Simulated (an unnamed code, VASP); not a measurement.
# ZrO2: VASP beside the unnamed code, part 2 of 2

One calculation is typed for both programs; each brings its own data sets. How far apart do they land? The structure shown is the end of the unnamed-code relaxation below.

VASP 6.6.1 and the unnamed code.

So far. Step 3 (VASP: single point, PBEsol, pair 1): The run ends at a pressure of -3.37 GPa, with forces up to 0.028 eV/Å.

## (5) the unnamed code: relaxation, PBEsol

Level of this step: the unnamed code beside VASP: Kohn-Sham DFT, plane waves, PBEsol (unnamed code).

This run makes the geometry at which the two programs are then compared. The cell compared in this pair holds 68.71 Å³, against 67.60 Å³ for the pair before.

The structure compared here is the end of the unnamed-code relaxation.

Input file input.yaml:

```yaml
crystal:
  lattice:
    - [3.65612778, 0.0, 0.0]
    - [0.0, 3.65612778, 0.0]
    - [0.0, 0.0, 5.116388628]
  atoms:
    - { symbol: Zr, position: [0.0, 0.0, 0.0] }
    - { symbol: Zr, position: [0.5, 0.5, 0.5] }
    - { symbol: O, position: [0.0, 0.5, 0.2012016] }
    - { symbol: O, position: [0.0, 0.5, 0.7012016] }
    - { symbol: O, position: [0.5, 0.0, 0.2987984] }
    - { symbol: O, position: [0.5, 0.0, 0.7987984] }
kpoints:
  mp_grid: { grid: [8, 8, 6] }
scf:
  occupations: { method: fermi_dirac, width: 0.02 }
hamiltonian:
  xc: pbesol
  pseudopotentials: { kind: paw, paw: { folder: soft_1 }, xc_functional: pbe }
basis:
  ecutwfc: 600
output:
  forces: true
  stress: true
relax:
  f_tol: 0.005
  max_steps: 70
  cell: { stress_tol: 0.02, p_target: 0, fix: [a, b, alpha, beta, gamma] }
```

Launch:

```sh
$ dft run input.yaml --threads 4 --pin off --max-ram 10240MiB --backend cpu --events-out ev --progress --plain --runs-dir out
```

Numbers of over 12 decimals in the logs are rounded to 6 here.

The log of the run:

```text
[...]
Crystal: 6 atoms, lattice volume = 68.392 Å³
Basis set: ecut = 600 eV, 2301 PW (Γ), exchange–correlation on 60×60×90 points (8 copies of the dense FFT grid, shifted against one another)
Bands: 30, of which v1, the nominal top of the filled ones, is band 24 counted from 1 (23 counted from 0)
Symmetry: 16 space group operations
[...]
k-points: 60 of 384
[...]
cell:  # Å, volume = 68.7075 Å³
    - [3.65612778, 0.0, 0.0]
    - [0.0, 3.65612778, 0.0]
    - [0.0, 0.0, 5.139980]
  atoms:
    - { symbol: Zr, position: [0, 0, 0] }
    - { symbol: Zr, position: [0.5, 0.5, 0.5] }
    - { symbol: O, position: [0, 0.5, 0.197633] }
    - { symbol: O, position: [0, 0.5, 0.697633] }
    - { symbol: O, position: [0.5, 0, 0.302367] }
    - { symbol: O, position: [0.5, 0, 0.802367] }
[key lines of the parts left out:]
SCF converged after 6 iterations
Free energy (F): -10511.374800 eV
Fermi energy:    12.718528 eV
P = ⅓ Tr σ = -7.0701 GPa (-70.701 kbar)
```

Together with a second run for the bands (not shown), it took 15 s on 4 threads of Arm Neoverse V2, shared host.

## (6) VASP: single point, PBEsol, pair 2

The same cell, functional, mesh and smearing now go to VASP, with its own data sets.

Input file INCAR:

```
SYSTEM = ZrO2
PREC = Accurate
ENCUT = 600
EDIFF = 1E-06
NELM = 120
ISMEAR = -1
SIGMA = 0.02
LREAL = .FALSE.
ALGO = Normal
GGA = PS
NBANDS = 30
LASPH = .TRUE.
LORBIT = 11
LWAVE = .FALSE.
LCHARG = .FALSE.
ISIF = 2
GGA_COMPAT = .FALSE.
EFERMI = MIDGAP
KPAR = 2
```

Input file POSCAR:

```
ZrO2
1.0
    3.6561277800      0.0000000000      0.0000000000
    0.0000000000      3.6561277800      0.0000000000
    0.0000000000      0.0000000000      5.1399798655
Zr O
2 4
Direct
    0.0000000000      0.0000000000      0.0000000000
    0.5000000000      0.5000000000      0.5000000000
    0.0000000000      0.5000000000      0.1976331773
    0.0000000000      0.5000000000      0.6976331773
    0.5000000000      0.0000000000      0.3023668227
    0.5000000000      0.0000000000      0.8023668227
```

Input file KPOINTS:

```
Automatic mesh
0
Gamma
8 8 6
0 0 0
```

Potentials, in the order of the species: Zr_sv and O (PBE family, release 64).

Launch:

```sh
$ mpirun -np 2 vasp_std
```

The log of the run:

```text
[banner, memory and clock lines left out]
running    2 mpi-ranks, on    1 nodes
[...]
[... a notice as in an earlier step ...]

 LDA part: xc-table for (Slater+PW92), standard interpolation
 POSCAR, INCAR and KPOINTS ok, starting setup
[...]
entering main loop
       N       E                     dE             d eps       ncg     rms          rms(c)
DAV:   1     0.474861734299E+03    0.47486E+03   -0.29818E+04  3600   0.183E+03
DAV:   2    -0.390020183506E+02   -0.51386E+03   -0.49723E+03  4766   0.457E+02
DAV:   3    -0.696724803196E+02   -0.30670E+02   -0.30522E+02  5248   0.108E+02
DAV:   4    -0.712521418602E+02   -0.15797E+01   -0.15778E+01  5418   0.196E+01
[...]
DAV:  12    -0.599004529805E+02    0.11868E-03   -0.54706E-04  4262   0.158E-01    0.181E-02
DAV:  13    -0.599004571454E+02   -0.41649E-05   -0.41413E-05  5022   0.410E-02    0.123E-02
DAV:  14    -0.599004574180E+02   -0.27259E-06   -0.77677E-07  2678   0.592E-03
   1 F= -.59900457E+02 E0= -.59900457E+02  d E =0.000000E+00
```

OUTCAR, selected parts (step 6):

```text
  Total       -4.4127200     -4.4127200      0.0657053      0.0000000      0.0000000      0.0000000
  in kB     -102.8993921   -102.8993921      1.5321707      0.0000000      0.0000000      0.0000000
  external PRESSURE =     -68.0888712 kB  Pullay stress =       0.0000000 kB

 POSITION                                       TOTAL-FORCE (eV/Angst)
 -----------------------------------------------------------------------------------
      0.00000      0.00000      0.00000         0.000000      0.000000      0.000000
      1.82806      1.82806      2.56999         0.000000      0.000000      0.000000
      0.00000      1.82806      1.01583         0.000000     -0.000000      0.027717
      0.00000      1.82806      3.58582        -0.000000      0.000000      0.027717
      1.82806      0.00000      1.55416         0.000000      0.000000     -0.027717
      1.82806      0.00000      4.12415         0.000000      0.000000     -0.027717
 -----------------------------------------------------------------------------------
    total drift:                                0.000000     -0.000000      0.000000

  FREE ENERGIE OF THE ION-ELECTRON SYSTEM (eV)
  ---------------------------------------------------
  free  energy   TOTEN  =       -59.9004574180 eV

  energy  without entropy=      -59.9004574180  energy(sigma->0) =      -59.90045742

[... 1 part as in an earlier step ...]

[... 2 further parts left out ...]
[key lines of the parts left out:]
E-fermi :   8.0072
```

The run ends at a pressure of -6.81 GPa, with forces up to 0.028 eV/Å.

## (7) Differences

Both answers:

```tsv
quantity	unnamed code	VASP	difference
pressure (GPa)	-7.07	-6.81	-0.26
gap on the k mesh (eV)	3.606	3.594	+0.012
```

The largest component of a force difference here is 26 meV/Å. A gap on the mesh is an upper bound, since the band edges may lie between its points.

## (8) the unnamed code: relaxation, PBEsol

This run makes the geometry at which the two programs are then compared. The cell compared in this pair holds 63.57 Å³, against 68.71 Å³ for the pair before.

The structure compared here is the end of the unnamed-code relaxation.

input.yaml, as its differences from that of step 5:

```diff
@@ -2,5 +2,5 @@
   lattice:
-    - [3.65612778, 0.0, 0.0]
-    - [0.0, 3.65612778, 0.0]
-    - [0.0, 0.0, 5.116388628]
+    - [3.47690583, 0.0, 0.0]
+    - [0.0, 3.47690583, 0.0]
+    - [0.0, 0.0, 5.271744558]
   atoms:
```

Launch:

```sh
$ dft run input.yaml --threads 4 --pin off --max-ram 10240MiB --backend cpu --events-out ev --progress --plain --runs-dir out
```

The log of the run:

```text
[...]
Crystal: 6 atoms, lattice volume = 63.729 Å³
Basis set: ecut = 600 eV, 2133 PW (Γ), exchange–correlation on 60×60×90 points (8 copies of the dense FFT grid, shifted against one another)
Bands: 30, of which v1, the nominal top of the filled ones, is band 24 counted from 1 (23 counted from 0)
Symmetry: 16 space group operations
[...]
k-points: 60 of 384
[...]
cell:  # Å, volume = 63.5747 Å³
    - [3.47690583, 0, 0]
    - [0, 3.47690583, 0]
    - [0, 0, 5.258947]
  atoms:
    - { symbol: Zr, position: [0, 0, -1.0990110191183918e-19] }
    - { symbol: Zr, position: [0.500000, 0.500000, 0.500000] }
    - { symbol: O, position: [0, 0.500000, 0.204174] }
    - { symbol: O, position: [0, 0.500000, 0.704174] }
    - { symbol: O, position: [0.500000, 0, 0.295826] }
    - { symbol: O, position: [0.500000, 0, 0.795826] }
[key lines of the parts left out:]
SCF converged after 5 iterations
Free energy (F): -10511.242455 eV
Fermi energy:    14.237139 eV
P = ⅓ Tr σ = 12.4259 GPa (124.259 kbar)
```

Together with a second run for the bands (not shown), it took 16 s on 4 threads of Arm Neoverse V2, shared host.

## (9) VASP: single point, PBEsol, pair 3

The same cell, functional, mesh and smearing now go to VASP, with its own data sets.

INCAR is that of step 6.

Input file POSCAR:

```
ZrO2
1.0
    3.4769058300      0.0000000000      0.0000000000
    0.0000000000      3.4769058300      0.0000000000
    0.0000000000      0.0000000000      5.2589471124
Zr O
2 4
Direct
    0.0000000000      0.0000000000      0.0000000000
    0.5000000000      0.5000000000      0.5000000000
    0.0000000000      0.5000000000      0.2041744757
    0.0000000000      0.5000000000      0.7041744757
    0.5000000000      0.0000000000      0.2958255243
    0.5000000000      0.0000000000      0.7958255243
```

KPOINTS is that of step 6.

Launch:

```sh
$ mpirun -np 2 vasp_std
```

The log of the run:

```text
[... set-up lines as in an earlier step ...]
 entering main loop
       N       E                     dE             d eps       ncg     rms          rms(c)
DAV:   1     0.482770606760E+03    0.48277E+03   -0.30254E+04  3600   0.185E+03
DAV:   2    -0.378524273951E+02   -0.52062E+03   -0.50202E+03  4640   0.466E+02
DAV:   3    -0.691242001320E+02   -0.31272E+02   -0.31107E+02  5262   0.110E+02
DAV:   4    -0.707706766642E+02   -0.16465E+01   -0.16447E+01  5290   0.200E+01
[...]
DAV:  12    -0.597439560642E+02    0.35003E-04   -0.20407E-04  4426   0.103E-01    0.191E-02
DAV:  13    -0.597439575068E+02   -0.14426E-05   -0.27858E-05  4842   0.337E-02    0.106E-02
DAV:  14    -0.597439574541E+02    0.52757E-07   -0.77763E-07  2622   0.645E-03
   1 F= -.59743957E+02 E0= -.59743957E+02  d E =0.000000E+00
```

OUTCAR, selected parts (step 9):

```text
  Total        7.5961450      7.5961450      0.1386857      0.0000000      0.0000000      0.0000000
  in kB      191.4340421    191.4340421      3.4950851      0.0000000      0.0000000      0.0000000
  external PRESSURE =     128.7877231 kB  Pullay stress =       0.0000000 kB

 POSITION                                       TOTAL-FORCE (eV/Angst)
 -----------------------------------------------------------------------------------
      0.00000      0.00000      0.00000        -0.000000      0.000000      0.000000
      1.73845      1.73845      2.62947        -0.000000      0.000000      0.000000
      0.00000      1.73845      1.07374         0.000000      0.000000      0.037029
      0.00000      1.73845      3.70322         0.000000      0.000000      0.037029
      1.73845      0.00000      1.55573        -0.000000      0.000000     -0.037029
      1.73845      0.00000      4.18520        -0.000000      0.000000     -0.037029
 -----------------------------------------------------------------------------------
    total drift:                                0.000000      0.000000      0.000000

  FREE ENERGIE OF THE ION-ELECTRON SYSTEM (eV)
  ---------------------------------------------------
  free  energy   TOTEN  =       -59.7439574541 eV

  energy  without entropy=      -59.7439574541  energy(sigma->0) =      -59.74395745

[... 1 part as in an earlier step ...]

[... 2 further parts left out ...]
[key lines of the parts left out:]
E-fermi :   9.1598
```

The run ends at a pressure of 12.88 GPa, with forces up to 0.037 eV/Å.

## (10) Side by side

The two programs side by side:

```tsv
quantity	unnamed code	VASP	difference
pressure (GPa)	12.43	12.88	-0.45
gap on the k mesh (eV)	4.184	4.176	+0.008
```

The largest component of a force difference here is 37 meV/Å. A gap on the mesh is an upper bound, since the band edges may lie between its points.

## (11) Summary of results

| Quantity | Value |
| --- | --- |
| r.m.s. force difference (single point, PBEsol, pair 1) | 13 meV/Å |
| r.m.s. force difference (single point, PBEsol, pair 2) | 12 meV/Å |
| r.m.s. force difference (single point, PBEsol, pair 3) | 17 meV/Å |

In words: The r.m.s. force difference is 17 meV/Å (single point, PBEsol, pair 3), beyond the 12 meV/Å picked in this series as the mark of a large difference. What causes the difference of the single point, PBEsol, pair 1 pair stays open here. What causes the difference of the single point, PBEsol, pair 2 pair stays open here. What causes the difference of the single point, PBEsol, pair 3 pair stays open here. 3 further pairs of this series are not shown here. Such differences can come from data sets, numerical settings and the points named under the comparisons, not from the functional's error against experiment.

[Lines on the potential files, build, host, timing and source positions are cut from VASP's logs without a mark.]

[Logs are printed without paths, hosts, clocks, repeated set-up lines and the standing remarks that a program may print on its own settings, such as how far it seeks lower states.]

[Hosts, paths, dates, database ids (printed as entryN), source tags and the programs' standing remarks are cut or masked in the printed files.]

[VASP runs that did not converge can be left out without a line of their own.]
